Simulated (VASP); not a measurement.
# MgH2 (P4_2/mnm) in VASP: single point with HSE06

Aim: the single point of MgH2 with HSE06.

All numbers are computed with VASP 6.6.1; they aren't measurements. Logs are shortened: lines on timing, memory, paths and dates and some standing lists are left out, and cuts for length are marked.

### 1 The cell of the first run

It takes space group P4_2/mnm (No. 136, tetragonal). Conventional cell: a = 4.517 Å, b = 4.517 Å, c = 3.021 Å, α = 90.00°, β = 90.00°, γ = 90.00°. Within 2.6 Å of Mg (site symmetry mmm) lie 6 H at 1.95 Å. H (site symmetry m2m) has 3 Mg at 1.95 Å and 1 H at 2.48 Å within 2.6 Å.

### 2 Single point, HSE06

Contents of POSCAR:

```
MgH2
1.0
    4.5168000000      0.0000000000      0.0000000000
    0.0000000000      4.5168000000      0.0000000000
    0.0000000000      0.0000000000      3.0205000000
Mg H
2 4
Direct
    0.0000000000      0.0000000000      0.0000000000
    0.5000000000      0.5000000000      0.5000000000
    0.3060000000      0.3060000000      0.0000000000
    0.1940000000      0.8060000000      0.5000000000
    0.6940000000      0.6940000000      0.0000000000
    0.8060000000      0.1940000000      0.5000000000
```

Contents of INCAR.step1:

```
ALGO     = Normal         # electronic algorithm
EDIFF    = 1E-5           # SCF threshold, eV
ENCUT    = 520            # plane-wave cutoff, eV
GGA      = PE             # functional
ISIF     = 2              # what is computed and relaxed
ISMEAR   = 0              # smearing method
LASPH    = T              # aspherical terms in the spheres
LCHARG   = F              # write CHGCAR
LREAL    = F              # projectors in reciprocal space
LUSENCCL = F            
LWAVE    = T              # write WAVECAR
NBANDS   = 13             # bands
NELM     = 60             # most SCF steps
PREC     = Accurate       # precision mode
SIGMA    = 0.01           # smearing width, eV
```

Contents of INCAR.step2:

```
ALGO     = Normal         # electronic algorithm
EDIFF    = 1E-7           # SCF threshold, eV
ENCUT    = 520            # plane-wave cutoff, eV
GGA      = PE             # functional
HFSCREEN = 0.2079         # screening, 1/A
ISIF     = 2              # what is computed and relaxed
ISMEAR   = 0              # smearing method
ISTART   = 1            
LASPH    = T              # aspherical terms in the spheres
LCHARG   = F              # write CHGCAR
LHFCALC  = T              # exact exchange
LREAL    = F              # projectors in reciprocal space
LUSENCCL = F            
LWAVE    = F              # write WAVECAR
NBANDS   = 13             # bands
NELM     = 60             # most SCF steps
PREC     = Accurate       # precision mode
PRECFOCK = Fast         
SIGMA    = 0.01           # smearing width, eV
```

Contents of KPOINTS:

```
k-points
0
Gamma
  4 4 6
```

Potentials or basis: VASP PAW PBE potentials, release 64 (Mg, H).

On the command line:

```console
cat potpaw_PBE.64/Mg/POTCAR potpaw_PBE.64/H/POTCAR > POTCAR
cp INCAR.step1 INCAR
mpirun -np 1 vasp_std > vasp.out
cp INCAR.step2 INCAR
mpirun -np 1 vasp_std > vasp.out
```

OUTCAR:

```text
EDIFF = 1E-7
   ENCUT = 520
   GGA = PE
   HFSCREEN = 0.2079
   ISIF = 2
   ISMEAR = 0
   ISTART = 1
   LASPH = T
   LHFCALC = T
   LREAL = F
   NELM = 60
   PREC = Accurate
   PRECFOCK = Fast

 ion  position               nearest neighbor table
   1  0.000  0.000  0.000-   4 1.95   6 1.95   4 1.95   6 1.95   5 1.95   3 1.95   2 3.53   2 3.53
                             2 3.53   2 3.53   2 3.53   2 3.53   2 3.53   2 3.53
   2  0.500  0.500  0.500-   3 1.95   5 1.95   3 1.95   5 1.95   4 1.95   6 1.95   1 3.53   1 3.53
                             1 3.53   1 3.53   1 3.53   1 3.53   1 3.53   1 3.53
   3  0.306  0.306  0.000-   2 1.95   2 1.95   1 1.95
   4  0.194  0.806  0.500-   1 1.95   1 1.95   2 1.95
   5  0.694  0.694  0.000-   2 1.95   2 1.95   1 1.95
   6  0.806  0.194  0.500-   1 1.95   1 1.95   2 1.95

  LATTYP: Found a simple tetragonal cell.
 ALAT       =     4.5168000000
 C/A-ratio  =     0.6687256465

  Lattice vectors:

 A1 = (   4.5168000000,   0.0000000000,   0.0000000000)
 A2 = (   0.0000000000,   4.5168000000,   0.0000000000)
 A3 = (   0.0000000000,   0.0000000000,   3.0205000000)

Analysis of symmetry for initial positions (statically):
=====================================================================
 Subroutine PRICEL returns:
 Original cell was already a primitive cell.

 Routine SETGRP: Setting up the symmetry group for a
 simple tetragonal supercell.

 Subroutine GETGRP returns: Found 16 space group operations
 (whereof  8 operations were pure point group operations)
 out of a pool of 16 trial point group operations.

The static configuration has the point symmetry D_2h.
 The point group associated with its full space group is D_4h.

Analysis of symmetry for dynamics (positions and initial velocities):
=====================================================================
 Subroutine PRICEL returns:
 Original cell was already a primitive cell.

 Routine SETGRP: Setting up the symmetry group for a
 simple tetragonal supercell.

 Subroutine GETGRP returns: Found 16 space group operations
 (whereof  8 operations were pure point group operations)
 out of a pool of 16 trial point group operations.

The dynamic configuration has the point symmetry D_2h.
 The point group associated with its full space group is D_4h.

 Subroutine INISYM returns: Found 16 space group operations
 (whereof  8 operations are pure point group operations),
 and found     1 'primitive' translations

----------------------------------------------------------------------------------------

                                     Primitive cell

  volume of cell :      61.6227

  direct lattice vectors                    reciprocal lattice vectors
     4.516800000  0.000000000  0.000000000     0.221395678  0.000000000  0.000000000
     0.000000000  4.516800000  0.000000000     0.000000000  0.221395678  0.000000000
     0.000000000  0.000000000  3.020500000     0.000000000  0.000000000  0.331071015

  length of vectors
     4.516800000  4.516800000  3.020500000     0.221395678  0.221395678  0.331071015

  position of ions in fractional coordinates (direct lattice)
     0.000000000  0.000000000  0.000000000
     0.500000000  0.500000000  0.500000000
     0.306000000  0.306000000  0.000000000
     0.194000000  0.806000000  0.500000000
     0.694000000  0.694000000  0.000000000
     0.806000000  0.194000000  0.500000000

  ion indices of the primitive-cell ions
   primitive index   ion index
                 1           1
                 2           2
                 3           3
                 4           4
                 5           5
                 6           6

----------------------------------------------------------------------------------------

 KPOINTS: k-points

Automatic generation of k-mesh.
 Grid dimensions read from file:
 generate k-points for:    4    4    6

 Generating k-lattice:

  Cartesian coordinates                     Fractional coordinates (reciprocal lattice)
     0.055348920  0.000000000  0.000000000     0.250000000  0.000000000  0.000000000
     0.000000000  0.055348920  0.000000000     0.000000000  0.250000000  0.000000000
     0.000000000  0.000000000  0.055178502     0.000000000  0.000000000  0.166666667

  Length of vectors
     0.055348920  0.055348920  0.055178502

  Shift w.r.t. Gamma in fractional coordinates (k-lattice)
     0.000000000  0.000000000  0.000000000

 Subroutine IBZKPT returns following result:
 ===========================================

 Found     24 irreducible k-points:

 Following reciprocal coordinates:
            Coordinates               Weight
  0.000000  0.000000  0.000000      1.000000
  0.250000  0.000000  0.000000      4.000000
  0.500000  0.000000  0.000000      2.000000
  0.250000  0.250000  0.000000      4.000000
  0.500000  0.250000  0.000000      4.000000
  0.500000  0.500000  0.000000      1.000000
[... 16 lines left out ...]
  0.500000  0.250000  0.500000      4.000000
  0.500000  0.500000  0.500000      1.000000
   k-points           NKPTS =     24   k-points in BZ     NKDIM =     96   number of bands    NBANDS=     13
   number of dos      NEDOS =    301   number of ions     NIONS =      6
   total plane-waves  NPLWV =  31104
   dimension x,y,z NGX =    36 NGY =   36 NGZ =   24
   dimension x,y,z NGXF=    72 NGYF=   72 NGZF=   48
   ions per type =               2   4
   NGX,Y,Z   is equivalent  to a cutoff of  13.25, 13.25, 13.21 a.u.
   NGXF,Y,Z  is equivalent  to a cutoff of  26.50, 26.50, 26.42 a.u.
 SYSTEM =  unknown system
   PREC   = accura    normal or accurate (medium, high low for compatibility)
   ISTART =      1    job   : 0-new  1-cont  2-samecut
   ICHARG =      0    charge: 1-file 2-atom 10-const
   ISPIN  =      1    spin polarized calculation?
   LNONCOLLINEAR =      F non collinear calculations
   LSORBIT =      F    spin-orbit coupling
   LASPH  =      T    aspherical Exc in radial PAW
   ENCUT  =  520.0 eV  38.22 Ry    6.18 a.u.   8.40  8.40  5.62*2*pi/ulx,y,z
   NELM   =     60;   NELMIN=  2; NELMDL=  0     # of ELM steps
   EDIFF  = 0.1E-06   stopping-criterion for ELM
   LREAL  =      F    real-space projection
   EDIFFG = 0.1E-05   stopping-criterion for IOM
   NSW    =      0    number of steps for IOM
   IBRION =     -1    ionic relax: 0-MD 1-quasi-New 2-CG
   NFREE  =      0    steps in history (QN), initial steepest desc. (CG)
   ISIF   =      2    stress and relaxation
   ISYM   =      3    0-nonsym 1-usesym 2-fastsym
   POTIM  = 0.5000    time-step for ionic-motion
   TEBEG  =    0.0;   TEEND  =   0.0 temperature during run
   PSTRESS=    0.0 pullay stress
   NELECT =       8.0000    total number of electrons
   NUPDOWN=      -1.0000    fix difference up-down
   EMIN   =  10.00;   EMAX   =-10.00  energy-range for DOS
   EFERMI =   0.00;   METHOD = LEGACY
   ISMEAR =     0;   SIGMA  =   0.01  broadening in eV -4-tet -1-fermi 0-gaus
   EFERMI_NEDOS =   21; number of points for ismear=-14 and -15
   IALGO  =     38    algorithm
   IMIX   =      1    mixing-type and parameters
     AMIX     =   0.40;   BMIX     =  1.00
     AMIX_MAG =   1.60;   BMIX_MAG =  1.00
  volume/ion in A,a.u.               =      10.27        69.31
  Fermi-wavevector in a.u.,A,eV,Ry     =   0.828943  1.566475  9.349194  0.687146
  Thomas-Fermi vector in A             =   1.941405
   LORBIT       =      0    0 simple, 1 ext, 2 COOP (PROOUT), +10 PAW based schemes
   GGA     = PE    functional components
   LHFCALC =     T    Hartree Fock is set to
   PRECFOCK=fast      Normal, Fast or Accurate (Low or Medium for compatibility)
   ENCUT4O =  -1.0   cutoff for four orbital integrals eV
   NKREDX  =     1    reduce k-point grid by
   NKREDY  =     1    reduce k-point grid by
   NKREDZ  =     1    reduce k-point grid by
   AEXX    =    0.2500 exact exchange contribution
   HFSCREEN=    0.2079 screening length (either q_TF or 0.3 A-1)
   HFSCREENC=   0.2079 screening length for correlation (either q_TF or 0.3 A-1)
   ENCUTFOCK=  -1.0 apply spherical cutoff to Coloumb kernel
   IVDW    =     0    specifies the selected vdW correction
   LEPSILON=     F    determine dielectric tensor
   LRPA    =     F    only Hartree local field effects (RPA)
 non-spin polarized calculation
 Gauss-broadening in eV      SIGMA  =   0.01
  energy-cutoff  :      520.00
  volume of cell :       61.62
 maximum number of plane-waves:      1679
 NGX is ok and might be reduce to    36
  NGX = 20; NGY = 20; NGZ = 14

 number of electron       8.0000004 magnetization

 Free energy of the ion-electron system (eV)
  ---------------------------------------------------
  ext. energy  EPLUGINS =         0.00000000
  ---------------------------------------------------
  free energy    TOTEN  =       -20.00913640 eV

  energy without entropy =      -20.00913640  energy(sigma->0) =      -20.00913640

 E-fermi :  -1.3011     XC(G=0):  -7.0379

 val. band max:       -1.4128069208   @ k =   0.2500   0.0000   0.0000
 cond. band min:       3.5747192471   @ k =   0.5000   0.5000   0.5000
 fundamental gap:      4.9875261678
 Fermi energy:        -1.3010506448

 k-point     1 :       0.0000    0.0000    0.0000
  band No.  band energies     occupation
      1      -8.4221      2.00000
      2      -2.9402      2.00000
      3      -2.9402      2.00000
      4      -1.8395      2.00000
      5       4.3932      0.00000
      6       4.8476      0.00000
      7       9.0475      0.00000
      8       9.0475      0.00000
      9      10.8868      0.00000
     10      11.2458      0.00000
     11      12.1963      0.00000
     12      15.2272      0.00000
     13      15.2272      0.00000

 k-point     2 :       0.2500    0.0000    0.0000
  band No.  band energies     occupation
      1      -7.9646      2.00000
      2      -4.6157      2.00000
      3      -2.6440      2.00000
      4      -1.4128      2.00000
      5       4.4533      0.00000
      6       6.2400      0.00000
      7       6.9483      0.00000
      8      10.0552      0.00000
      9      11.6467      0.00000
     10      13.0825      0.00000
     11      13.3931      0.00000
     12      13.7776      0.00000
     13      14.7209      0.00000
[... 321 lines left out ...]
 k-point    23 :       0.5000    0.2500    0.5000
  band No.  band energies     occupation
      1      -3.6806      2.00000
      2      -3.6806      2.00000
      3      -2.4110      2.00000
      4      -2.4110      2.00000
      5       3.9345      0.00000
      6       3.9345      0.00000
      7       5.1136      0.00000
      8       5.1136      0.00000
      9      10.5366      0.00000
     10      10.5366      0.00000
     11      12.8293      0.00000
     12      12.8293      0.00000
     13      15.0813      0.00000

 k-point    24 :       0.5000    0.5000    0.5000
  band No.  band energies     occupation
      1      -3.4546      2.00000
      2      -3.4546      2.00000
      3      -2.3844      2.00000
      4      -2.3844      2.00000
      5       3.5747      0.00000
      6       3.5747      0.00000
      7       3.8478      0.00000
      8       3.8478      0.00000
      9      13.0420      0.00000
     10      13.0420      0.00000
     11      14.4510      0.00000
     12      14.4510      0.00000
     13      16.3216      0.00000

------------------------ aborting loop because EDIFF is reached ----------------------------------------

  FORCE on cell =-STRESS in cart. coord.  units (eV):
  Direction    XX          YY          ZZ          XY          YZ          ZX
  --------------------------------------------------------------------------------------
  -------------------------------------------------------------------------------------
  Total       -0.4372057     -0.4372057     -0.6258761      0.0000000      0.0000000      0.0000000
  in kB      -11.3672604    -11.3672604    -16.2726536      0.0000000      0.0000000      0.0000000
  external PRESSURE =     -13.0023915 kB  Pullay stress =       0.0000000 kB

 VOLUME and BASIS-vectors are now :
 -----------------------------------------------------------------------------
  energy-cutoff  :      520.00
  volume of cell :       61.62
      direct lattice vectors                 reciprocal lattice vectors
     4.516800000  0.000000000  0.000000000     0.221395678  0.000000000  0.000000000
     0.000000000  4.516800000  0.000000000     0.000000000  0.221395678  0.000000000
     0.000000000  0.000000000  3.020500000     0.000000000  0.000000000  0.331071015

 POSITION                                       TOTAL-FORCE (eV/Angst)
 -----------------------------------------------------------------------------------
      0.00000      0.00000      0.00000         0.000000      0.000000      0.000000
      2.25840      2.25840      1.51025         0.000000      0.000000      0.000000
      1.38214      1.38214      0.00000        -0.036143     -0.036143     -0.000000
      0.87626      3.64054      1.51025         0.036143     -0.036143      0.000000
      3.13466      3.13466      0.00000         0.036143      0.036143      0.000000
      3.64054      0.87626      1.51025        -0.036143      0.036143     -0.000000
 -----------------------------------------------------------------------------------
    total drift:                                0.000063      0.000064      0.000000

  FREE ENERGIE OF THE ION-ELECTRON SYSTEM (eV)
  ---------------------------------------------------
  free  energy   TOTEN  =       -20.0091364038 eV

  energy  without entropy=      -20.0091364038  energy(sigma->0) =      -20.00913640
```

It took 12 min on 1 × NVIDIA H100 80GB with 1 thread of AMD EPYC 7R13 (Zen 3), shared host; peak memory 1.2 GiB.

Results:

| Property | Result |
| --- | --- |
| Free energy | -20.0091 eV |
| Pressure | -1.3 GPa |
| Largest force | 0.051 eV/Å |
| Band gap on the k mesh | 4.99 eV (least direct gap 5.81 eV) |

Forces on the atoms (eV/Å):
```
Mg   0.000  0.000  0.000
Mg   0.000  0.000  0.000
H   -0.036 -0.036  0.000
H    0.036 -0.036  0.000
H    0.036  0.036  0.000
H   -0.036  0.036  0.000
```

Stress tensor (GPa, compression positive):
```
-1.14  0.00  0.00
 0.00 -1.14  0.00
 0.00  0.00 -1.63
```

Caveat: the PAW data sets were made with another functional, which shifts forces and pressure a little.
